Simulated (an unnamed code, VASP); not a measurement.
## Cross-check of Te2Pt (Moncheite) between VASP and the unnamed code

Aim: how closely do two programs agree when they are given the same cell, functional and k mesh? The cell is taken from a series of runs on this material, whose earlier steps may have relaxed, scaled, displaced or heated it; both programs get it as it stands.

Calculated with the unnamed code; plane waves, with VASP 6.6.1 beside it; PBEsol.

## (1) Set-up

Symmetry: P-3m1, No. 164, trigonal system. The conventional cell has a = 4.044 Å, b = 4.044 Å, c = 5.138 Å, α = 90.00°, β = 90.00°, γ = 120.00°. Te has 3 Pt at 2.70 Å nearest. Nearest to Pt lie 6 Te at 2.70 Å. Farther neighbours and most contacts between anions are not listed.

## (2) the unnamed code: relaxation of cell and atoms, PBEsol, pair 1

The unnamed code runs on its PAW soft_1 files.

The relaxed volume is the usual yardstick between codes: in a stiff, nearly cubic crystal its relative difference is about their pressure difference at one cell divided by the bulk modulus.

The input, input.yaml:

```yaml
crystal:
  lattice:
    - [4.044230411, 0.0, 0.0]
    - [-2.0221152055, 3.5024062747, 0.0]
    - [0.0, 0.0, 5.1381498189]
  atoms:
    - { symbol: Te, position: [0.3333333333, 0.6666666667, 0.2620343794] }
    - { symbol: Te, position: [0.6666666667, 0.3333333333, 0.7379656206] }
    - { symbol: Pt, position: [0.0, 0.0, 0.0] }
kpoints:
  mp_grid: { grid: [15, 15, 10] }
hamiltonian:
  xc: pbesol
  pseudopotentials: { kind: paw, paw: { folder: soft_1 }, xc_functional: pbe }
scf:
  occupations: { method: methfessel_paxton, width: 0.2 }
output:
  forces: true
  stress: true
  eigenvalues: true
relax:
  adjacent_minimum: "off"
  f_tol: 0.001
  max_steps: 60
  cell: { stress_tol: 0.01 }
```

Command:

```bash
> dft run input.yaml --threads 4 --pin off --max-ram 8192MiB --backend cpu --events-out ev --progress --plain --runs-dir out
```

Numbers of over 12 decimals in the logs are rounded to 6 here.

What it wrote:

```text
Engine: dft, x86_64-unknown-linux-gnu
Pseudopotentials: kind: paw
Pseudopotential: Te, paw, valence charge 16, recommended cutoff 420 eV (normal), soft_1/Te.paw
Pseudopotential: Pt, paw, valence charge 18, recommended cutoff 420 eV (normal), soft_1/Pt.paw
Functional definition: PBEsol
  exchange = pbesol_x
  correlation = pbesol_c
Crystal: 3 atoms, lattice volume = 72.780 Å³
Basis set: ecut = 420 eV, 1409 PW (Γ), exchange–correlation on 60×60×72 points (8 copies of the dense FFT grid, shifted against one another)
Bands: 30, of which v1, the nominal top of the filled ones, is band 25 counted from 1 (24 counted from 0)
Symmetry: 12 space group operations
Space group: P-3m1 (ITA 164), of the structure as read, at distance tolerance 4.2e-5 Å
k-points: 238 of 2250
Non-local potential: Te, projectors of the file, l = 0: 2, l = 1: 2, l = 2: 2, l = 3: 1
Non-local potential: Pt, projectors of the file, l = 0: 3, l = 1: 2, l = 2: 2, l = 3: 1
PAW form: soft (Blöchl's): semilocal exchange-correlation on the pseudo side does not see the compensation charge
PAW frozen core: Te, regenerated for the run's functional, and the local potential with it (the file was generated under x = pbe(κ = 0.804, μ = 0.219515), c = pbe(β = 0.066725))
PAW frozen core: Pt, regenerated for the run's functional, and the local potential with it (the file was generated under x = pbe(κ = 0.804, μ = 0.219515), c = pbe(β = 0.066725))
PAW one-centre angular grid: Te, 590 points (default); XC on 64 Gauss nodes
PAW one-centre angular grid: Pt, 590 points (default); XC on 64 Gauss nodes
Initial density: superposition of atomic densities (chi_scale 0.1, normalization cell, long waves kept (reshape's long-wave potential 0.00 eV rms))
Initial wavefunctions: pseudopotential atomic-orbital guess
Functional: x = pbesol(κ = 0.804, μ = 0.123457), c = pbesol(β = 0.046)
SCF iter   1: F=—  HF=-26190.860593 eV  |F-HF|=—  |Δ(HF+E_count)|=         —  Δρ=7.90e-2  dr2=6.05e0  ethr=3.10e-3  ⟨swp⟩=7.1  Hψ=32144  notcnv=0
preconditioner: auto → Kerker (q_TF=auto, 2.563 Å⁻¹)  [metal: Δε(μ)=0.060 eV  Ē_g=8.774 eV  σ=0.200 eV  W_gap=0.25  n_scr=22 (ndim 8)  ℏωp=20.4 eV  f_vac=0.004  D(μ)=0.71/eV (n_scr^D=2)]
SCF iter   2: F=—  HF=-26190.023508 eV  |F-HF|=—  |Δ(HF+E_count)|=   8.37e-1  S|Δr|=    0.00e0  Δρ=3.64e-2  dr2=1.33e0  ethr=3.10e-3  ⟨swp⟩=2.0  Hψ=11451  notcnv=0  defer=54
SCF iter   3: F=—  HF=-26189.815610 eV  |F-HF|=—  |Δ(HF+E_count)|=   2.08e-1  S|Δr|=    0.00e0  Δρ=5.35e-3  dr2=1.55e-2  ethr=2.66e-3  ⟨swp⟩=2.0  Hψ=9711  notcnv=0  defer=54
SCF iter   4: F=—  HF=-26189.815513 eV  |F-HF|=—  |Δ(HF+E_count)|=   9.76e-5  S|Δr|=    0.00e0  Δρ=6.38e-4  dr2=4.34e-4  ethr=3.10e-5  ⟨swp⟩=2.1  Hψ=13168  notcnv=0  defer=57
[...]
SCF iter   4: F=—  HF=-26189.815504 eV  |F-HF|=—  |Δ(HF+E_count)|=  7.28e-12  S|Δr|=    0.00e0  Δρ=1.47e-7  dr2=9.72e-12  ethr=1.00e-12  ⟨swp⟩=1.0  Hψ=7140  notcnv=0
SCF iter   5: F=—  HF=-26189.815504 eV  |F-HF|=—  |Δ(HF+E_count)|=  1.09e-11  S|Δr|=    0.00e0  Δρ=9.60e-8  dr2=4.52e-12  ethr=1.00e-12  ⟨swp⟩=1.0  Hψ=7140  notcnv=0
SCF iter   6: F=—  HF=-26189.815504 eV  |F-HF|=—  |Δ(HF+E_count)|=  1.09e-11  S|Δr|=    0.00e0  Δρ=7.07e-8  dr2=2.51e-12  ethr=1.00e-12  ⟨swp⟩=1.0  Hψ=7140  notcnv=0
SCF iter   7: F=—  HF=-26189.815504 eV  |F-HF|=—  |Δ(HF+E_count)|=  7.28e-12  S|Δr|=    0.00e0  Δρ=5.09e-8  dr2=1.32e-12  ethr=1.00e-12  ⟨swp⟩=1.0  Hψ=7140  notcnv=0
SCF iter   8: F=-26189.815504 eV  HF=-26189.815504 eV  |F-HF|=7.28e-12  |Δ(HF+E_count)|=    0.00e0  S|Δr|=    0.00e0  Δρ=1.82e-9  dr2=1.88e-15  ethr=1.00e-12  ⟨swp⟩=6.2  Hψ=31863  notcnv=0
SCF 4 converged in 8 iterations: F = -26189.815504 eV  dr2 = 1.88e-15
relax step   4: F+E_penalty+E_count = -26189.81550372 eV  Δ(F+E_penalty+E_count) = -9.353e-7 eV  max|allowed force component| = 1.209e-5 eV/Å  Δτ_max = 0.0000 Å  P = -0.000 GPa  Ω = 72.782 Å³  stress off target by 4.82e-4 GPa  SCF on the basis re-selected at this cell (its energy is not comparable with the rows above)  (8 SCF iters)
basis re-selected at this cell: Δ(F+E_penalty+E_count) = -9.353e-7 eV, ΔP = +0.000 GPa vs the last step (what re-selecting the basis moved, of the pressure what is left beyond the Pulay correction that the steps carried, after the strain that the cell walked since its last selection, with what the two solves' SCF thresholds leave and, on support functions, any second-order correction that the steps lacked; it is no m [...]
SCF converged after 8 iterations
Stability not checked: this state was not tested for a lower state beside it, because cold or Methfessel-Paxton smearing, or corrected tetrahedra, fill the levels in a way that the test cannot read (fill_not_monotonic; see scf.lower_state_search)
Free energy (F): -26189.815504 eV
Harris-Foulkes:  -26189.815504 eV  (|F-HF|=7.28e-12)
Internal energy: -26189.813559 eV  (E = F + TS)
E sigma→0 (E₀):  -26189.815018 eV
Entropy (-TS):   -0.001945 eV (-0.648 meV/atom)
Fermi energy:    13.763599 eV
--- Per-component energies (eV) ---
  E_band       = -697.858833
  E_kinetic    = 944.104825
  E_local      = -5114.681590  (includes V_loc(G=0)·N_el)
  E_nonlocal   = 342.078022
  E_hartree    = 2359.057743
  E_xc         = -475.940080
  E_vxc        = -477.186286  (∫ρ·V_xc dr)
  E_paw        = -18531.787427  (= ΣΔE_a)
  E_vpaw       = -1110.290544  (= ΣTr[D̂ρ^β])
  E_aug_tail   = 0.001255  (compensation charges beyond the density's cutoff)
  E_ewald      = -5713.682960
  E_core_change = 1.036654  (= ΣΔE_core)
  E_smearing   = -0.001945  (= −TS)
  E_closure    = 0.000000  (closes the sum)
  Σ components = -26189.815504   (vs F -26189.815504, Δ=0.00e0)
--- Forces (eV/Å), atoms counted from 1 ---
  atom   1  Te    -0.00000000     0.00000000    -0.00001209
  atom   2  Te     0.00000000     0.00000000     0.00001209
  atom   3  Pt     0.00000000     0.00000000     0.00000000
  max |Σ_I F_I| component: 2.31e-18 eV/Å
--- Stress (GPa, compression-positive) ---
       -0.000482      -0.000000      -0.000000
       -0.000000      -0.000482       0.000000
        0.000000      -0.000000       0.000376
  P = ⅓ Tr σ = -0.0002 GPa (-0.002 kbar)
--- Band table (eV; the first three rows and the last of 238) ---
  k-point 0: bands = [... 21 lower, 11.1106, 13.2685, 13.2685, 14.6696, 14.6696, 15.3558, 16.3003, 17.9243, ... 1 higher]
  k-point 1: bands = [... 21 lower, 11.1229, 13.1637, 13.1637, 14.8114, 14.8114, 15.0378, 16.3927, 18.1589, ... 1 higher]
  k-point 2: bands = [... 21 lower, 11.1609, 12.9406, 12.9406, 14.3271, 15.1440, 15.1440, 16.6705, 18.6252, ... 1 higher]
  k-point 237: bands = [... 21 lower, 9.7520, 10.2983, 11.0761, 11.0761, 16.3650, 16.3650, 19.6058, 20.5823, ... 1 higher]
--- Relaxed structure (3 steps of the walk, 2 accepted, 1 SCFs on fresh bases) ---
  F+E_penalty+E_count = -26189.81550372 eV   max|allowed force component| = 1.209e-5 eV/Å   (the final SCF, on the basis selected at the relaxed cell)
  cell:  # Å, volume = 72.7819 Å³
    - [4.044282, 0, 0]
    - [-2.022141, 3.502451, 0]
    - [0, 0, 5.138184]
  atoms:
    - { symbol: Te, position: [0.333333, 0.666667, 0.261961] }
    - { symbol: Te, position: [0.666667, 0.333333, 0.738039] }
    - { symbol: Pt, position: [0, 0, 0] }
```

It took 54 s on 4 threads of AMD EPYC (Zen 3), shared host; peak memory 0.72 GiB.

## (3) VASP: relaxation of cell and atoms, PBEsol, pair 1

The same cell, functional, mesh and smearing now go to VASP, with its own data sets.

Lines of VASP's logs that name or quote its potential files are left out.

The input, INCAR:

```
SYSTEM = Te2Pt
PREC = Accurate
ENCUT = 500
EDIFF = 1E-07
NELM = 120
ISMEAR = 1
SIGMA = 0.2
LREAL = .FALSE.
ALGO = Normal
GGA = PS
NBANDS = 17
LASPH = .TRUE.
LORBIT = 11
LWAVE = .FALSE.
LCHARG = .FALSE.
ISIF = 3
IBRION = 2
NSW = 80
EDIFFG = -0.005
GGA_COMPAT = .FALSE.
NELMIN = 4
KPAR = 2
```

The input, POSCAR:

```
Te2Pt
1.0
    4.0442300000      0.0000000000      0.0000000000
   -2.0221150000      3.5024060000      0.0000000000
    0.0000000000      0.0000000000      5.1381500000
Te Pt
2 1
Direct
    0.3333333333      0.6666666667      0.2620343898
    0.6666666667      0.3333333333      0.7379656102
    0.0000000000      0.0000000000      0.0000000000
```

The input, KPOINTS:

```
Automatic mesh
0
Gamma
15 15 10
0 0 0
```

PAW data sets: Te and Pt (PBE family, release 64).

Command:

```bash
> mpirun -np 2 vasp_std
```

What it wrote:

```text
[banner, memory and clock lines left out]
running    2 mpi-ranks, on    1 nodes
 distrk:  each k-point on    1 cores,    2 groups
 distr:  one band on    1 cores,    1 groups

 POSCAR found type information on POSCAR TePt
 POSCAR found :  2 types and       3 ions
|                                                                             |
|               ----> ADVICE to this user running VASP <----                  |
|                                                                             |
|     You enforced a specific xc type in the INCAR file but a different       |
|     [... a line on the potential file left out ...]
|     I HOPE YOU KNOW WHAT YOU ARE DOING!                                     |
|                                                                             |

 LDA part: xc-table for (Slater+PW92), standard interpolation
 POSCAR, INCAR and KPOINTS ok, starting setup
 FFT: planning ... GRIDC
 FFT: planning ... GRID_SOFT
 FFT: planning ... GRID
 WAVECAR not read
 entering main loop
       N       E                     dE             d eps       ncg     rms          rms(c)
DAV:   1     0.997455925447E+02    0.99746E+02   -0.91154E+03  8156   0.107E+03
DAV:   2    -0.114916060516E+02   -0.11124E+03   -0.10801E+03 10093   0.197E+02
DAV:   3    -0.156733286255E+02   -0.41817E+01   -0.41487E+01  9744   0.391E+01
DAV:   4    -0.157267264283E+02   -0.53398E-01   -0.53306E-01 10527   0.478E+00
DAV:   5    -0.157277594497E+02   -0.10330E-02   -0.10330E-02 10227   0.586E-01    0.136E+01
DAV:   6    -0.154183659006E+02    0.30939E+00   -0.25566E+00  8379   0.135E+01    0.901E+00
DAV:   7    -0.152949129439E+02    0.12345E+00   -0.60359E-01  8301   0.748E+00    0.394E+00
DAV:   8    -0.152640120956E+02    0.30901E-01   -0.77272E-02  8929   0.220E+00    0.103E+00
DAV:   9    -0.152624043765E+02    0.16077E-02   -0.75603E-03  9034   0.706E-01    0.497E-01
DAV:  10    -0.152623473776E+02    0.56999E-04   -0.11163E-03  9376   0.220E-01    0.791E-02
DAV:  11    -0.152623186230E+02    0.28755E-04   -0.17358E-04  9259   0.984E-02    0.431E-02
DAV:  12    -0.152623185415E+02    0.81570E-07   -0.11201E-05  9951   0.212E-02    0.291E-02
DAV:  13    -0.152623184092E+02    0.13230E-06   -0.17535E-06  8708   0.839E-03    0.691E-03
DAV:  14    -0.152623177074E+02    0.70175E-06   -0.20849E-06  8744   0.121E-02    0.192E-03
DAV:  15    -0.152623177336E+02   -0.26203E-07   -0.10520E-07  4420   0.208E-03
   1 F= -.15262318E+02 E0= -.15261653E+02  d E =-.152623E+02
[...]
2 F= -.15262305E+02 E0= -.15261644E+02  d E =0.127900E-04
[...]
3 F= -.15262338E+02 E0= -.15261675E+02  d E =-.200028E-04
[...]
4 F= -.15262337E+02 E0= -.15261674E+02  d E =-.196665E-04
[...]
5 F= -.15262338E+02 E0= -.15261674E+02  d E =-.198486E-04
[...]
6 F= -.15262338E+02 E0= -.15261675E+02  d E =-.199476E-04
[...]
7 F= -.15262343E+02 E0= -.15261683E+02  d E =-.576257E-05
 ZBRENT: can't locate minimum, use default step
 trial-energy change:   -0.000006  1 .order   -0.000006   -0.000007   -0.000006
 step:   3.5408(harm=  3.8431)  dis= 0.00157  next Energy=   -15.262353 (dE=-0.158E-04)
 bond charge predicted
       N       E                     dE             d eps       ncg     rms          rms(c)
DAV:   1    -0.152623763342E+02   -0.32796E-04   -0.18073E-03  8296   0.280E-01    0.388E-02
DAV:   2    -0.152623555224E+02    0.20812E-04   -0.19938E-04  8600   0.127E-01    0.238E-02
DAV:   3    -0.152623488524E+02    0.66701E-05   -0.18112E-05  9488   0.402E-02    0.789E-03
DAV:   4    -0.152623478127E+02    0.10397E-05   -0.44150E-06  9031   0.102E-02    0.567E-03
DAV:   5    -0.152623477442E+02    0.68454E-07   -0.68002E-07  9166   0.548E-03
   8 F= -.15262348E+02 E0= -.15261694E+02  d E =-.100630E-04
 curvature:  -2.05 expect dE=-0.468E-05 dE for cont linesearch -0.643E-06
 trial: gam= 0.00000 g(F)=  0.504E-06 g(S)=  0.178E-05 ort =-0.167E-05 (trialstep = 0.142E+01)
 search vector abs. value=  0.228E-05
 reached required accuracy - stopping structural energy minimisation
```

From OUTCAR (step 3):

```text
ion  position               nearest neighbor table
   1  0.333  0.667  0.262-   3 2.70   3 2.70   3 2.70   2 3.38   2 3.38   2 3.38   2 3.56   2 3.56
                             2 3.56
   2  0.667  0.333  0.738-   3 2.70   3 2.70   3 2.70   1 3.38   1 3.38   1 3.38   1 3.56   1 3.56
                             1 3.56
   3  0.000  0.000  0.000-   1 2.70   2 2.70   2 2.70   1 2.70   2 2.70   1 2.70

  LATTYP: Found a hexagonal cell.
 ALAT       =     4.0442300000
 C/A-ratio  =     1.2704890671

 Subroutine GETGRP returns: Found 12 space group operations
 (whereof 12 operations were pure point group operations)

The static configuration has the point symmetry D_3d.

 Found    238 irreducible k-points:

   k-points           NKPTS =    238   k-points in BZ     NKDIM =    238   number of bands    NBANDS=     17

   dimension x,y,z NGX =    30 NGY =   30 NGZ =   40
   dimension x,y,z NGXF=    60 NGYF=   60 NGZF=   80

   ENCUT  =  500.0 eV  36.75 Ry    6.06 a.u.   7.37  7.37  9.37*2*pi/ulx,y,z

   NELECT =      22.0000    total number of electrons

 k-points in reciprocal lattice and weights: Automatic mesh
   0.00000000  0.00000000  0.00000000       0.000
   0.06666667 -0.00000000  0.00000000       0.003
   0.13333333  0.00000000  0.00000000       0.003
   0.20000000 -0.00000000  0.00000000       0.003
   0.26666667  0.00000000  0.00000000       0.003
   0.33333333 -0.00000000  0.00000000       0.003
   0.40000000 -0.00000000  0.00000000       0.003
   0.46666667 -0.00000000  0.00000000       0.003
   0.06666667  0.06666667  0.00000000       0.003
[...]
0.33333333  0.26666667  0.50000000       0.005
   0.33333333  0.33333333  0.50000000       0.001

 average (electrostatic) potential at core
       1 -86.3340       2 -86.3340       3 -65.8721

 E-fermi :   8.6660

 k-point     1 :       0.0000    0.0000    0.0000
  band No.  band energies     occupation
    ...
      6       4.9178      2.00000
      7       4.9178      2.00000
      8       6.0125      2.00000
      9       8.1747      2.00281
     10       8.1747      2.00281
     11       9.5706     -0.00000
     12       9.5706     -0.00000
     13      10.2731     -0.00000
     14      11.1872     -0.00000
     15      12.8321      0.00000
    ...

 k-point     2 :       0.0667   -0.0000    0.0000
  band No.  band energies     occupation
    ...
      6       4.8780      2.00000
      7       4.8939      2.00000
      8       5.9544      2.00000
      9       7.7950      2.00000
     10       7.9975      2.00002
     11       9.2216     -0.00061
     12       9.7242     -0.00000
     13      10.4526     -0.00000
     14      11.5749     -0.00000
     15      13.0953      0.00000
    ...

 k-point     3 :       0.1333    0.0000    0.0000
  band No.  band energies     occupation
    ...
      7       4.8311      2.00000
      8       5.7542      2.00000
      9       7.1038      2.00000
     10       7.6023      2.00000
     11       8.6633      1.02334
     12      10.0504     -0.00000
     13      10.5503     -0.00000
     14      12.2890     -0.00000
     15      13.3752      0.00000
     16      14.5816      0.00000
    ...

  Total        0.0039403      0.0039403     -0.0089230      0.0000000      0.0000000      0.0000000
  in kB        0.0868700      0.0868700     -0.1967214      0.0000000      0.0000000      0.0000000
  external PRESSURE =      -0.0076605 kB  Pullay stress =       0.0000000 kB

  energy-cutoff  :      500.00
  volume of cell :       72.67
      direct lattice vectors                 reciprocal lattice vectors
     4.042301174  0.000000000  0.000000000     0.247383843  0.142827125  0.000000000
    -2.021150587  3.500735587 -0.000000000    -0.000000000  0.285654250  0.000000000
     0.000000000 -0.000000000  5.135473630    -0.000000000  0.000000000  0.194724006

 POSITION                                       TOTAL-FORCE (eV/Angst)
 -----------------------------------------------------------------------------------
     -0.00000      2.33382      1.34727        -0.000000      0.000000     -0.002285
      2.02115      1.16691      3.78820         0.000000     -0.000000      0.002285
      0.00000     -0.00000      0.00000        -0.000000      0.000000      0.000000
 -----------------------------------------------------------------------------------
    total drift:                                0.000000     -0.000000      0.000000

  FREE ENERGIE OF THE ION-ELECTRON SYSTEM (eV)
  ---------------------------------------------------
  free  energy   TOTEN  =       -15.2623477442 eV

  energy  without entropy=      -15.2603861117  energy(sigma->0) =      -15.26169387

 reached required accuracy - stopping structural energy minimisation

 total charge
# of ion       s       p       d       tot
------------------------------------------
    1        1.398   1.852   0.074   3.323
    2        1.398   1.852   0.074   3.323
    3        0.669   0.631   8.098   9.399
--------------------------------------------------
tot          3.465   4.335   8.246  16.045

[... 3 further parts left out ...]
```

CONTCAR:

```
Te2Pt
   1.00000000000000
     4.0423011737918380    0.0000000000000000    0.0000000000000000
    -2.0211505868959190    3.5007355873879940   -0.0000000000000000
     0.0000000000000000   -0.0000000000000001    5.1354736297920764
  Te              Pt
     2     1
Direct
     0.3333333332999970    0.6666666667000030    0.2623459077539418
     0.6666666667000030    0.3333333332999970    0.7376540922460584
     0.0000000000000000    0.0000000000000000    0.0000000000000000
```

## (4) Side by side

Known differences besides the potentials themselves: the data sets hold 50 valence electrons in the unnamed code (on its PAW soft_1 files) and 22 in VASP; the cutoff is 420 eV in the unnamed code and 500 eV in VASP; the unnamed code makes its cores anew for this functional, VASP keeps those of its PBE data sets; the unnamed code adds a Pulay correction to the stress that steers its cell, VASP none. Total energies have different zeros and are not compared.

The two programs side by side:

```csv
quantity,unnamed code,VASP,difference
volume (Å³),72.78,72.67,+0.15 %
"edge a after relaxation, in the typed setting (Å)",4.044,4.042,+0.05 %
"edge c after relaxation, in the typed setting (Å)",5.138,5.136,+0.05 %
```

(Part 1 of 2 ends here.)

[Lines on the potential files, build, host, timing and source positions are cut from VASP's logs without a mark.]

[Logs are printed without paths, hosts, clocks, repeated set-up lines and the standing remarks that a program may print on its own settings, such as how far it seeks lower states.]

[Hosts, paths, dates, database ids (printed as entryN), source tags and the programs' standing remarks are cut or masked in the printed files.]

[VASP runs that did not converge can be left out without a line of their own.]
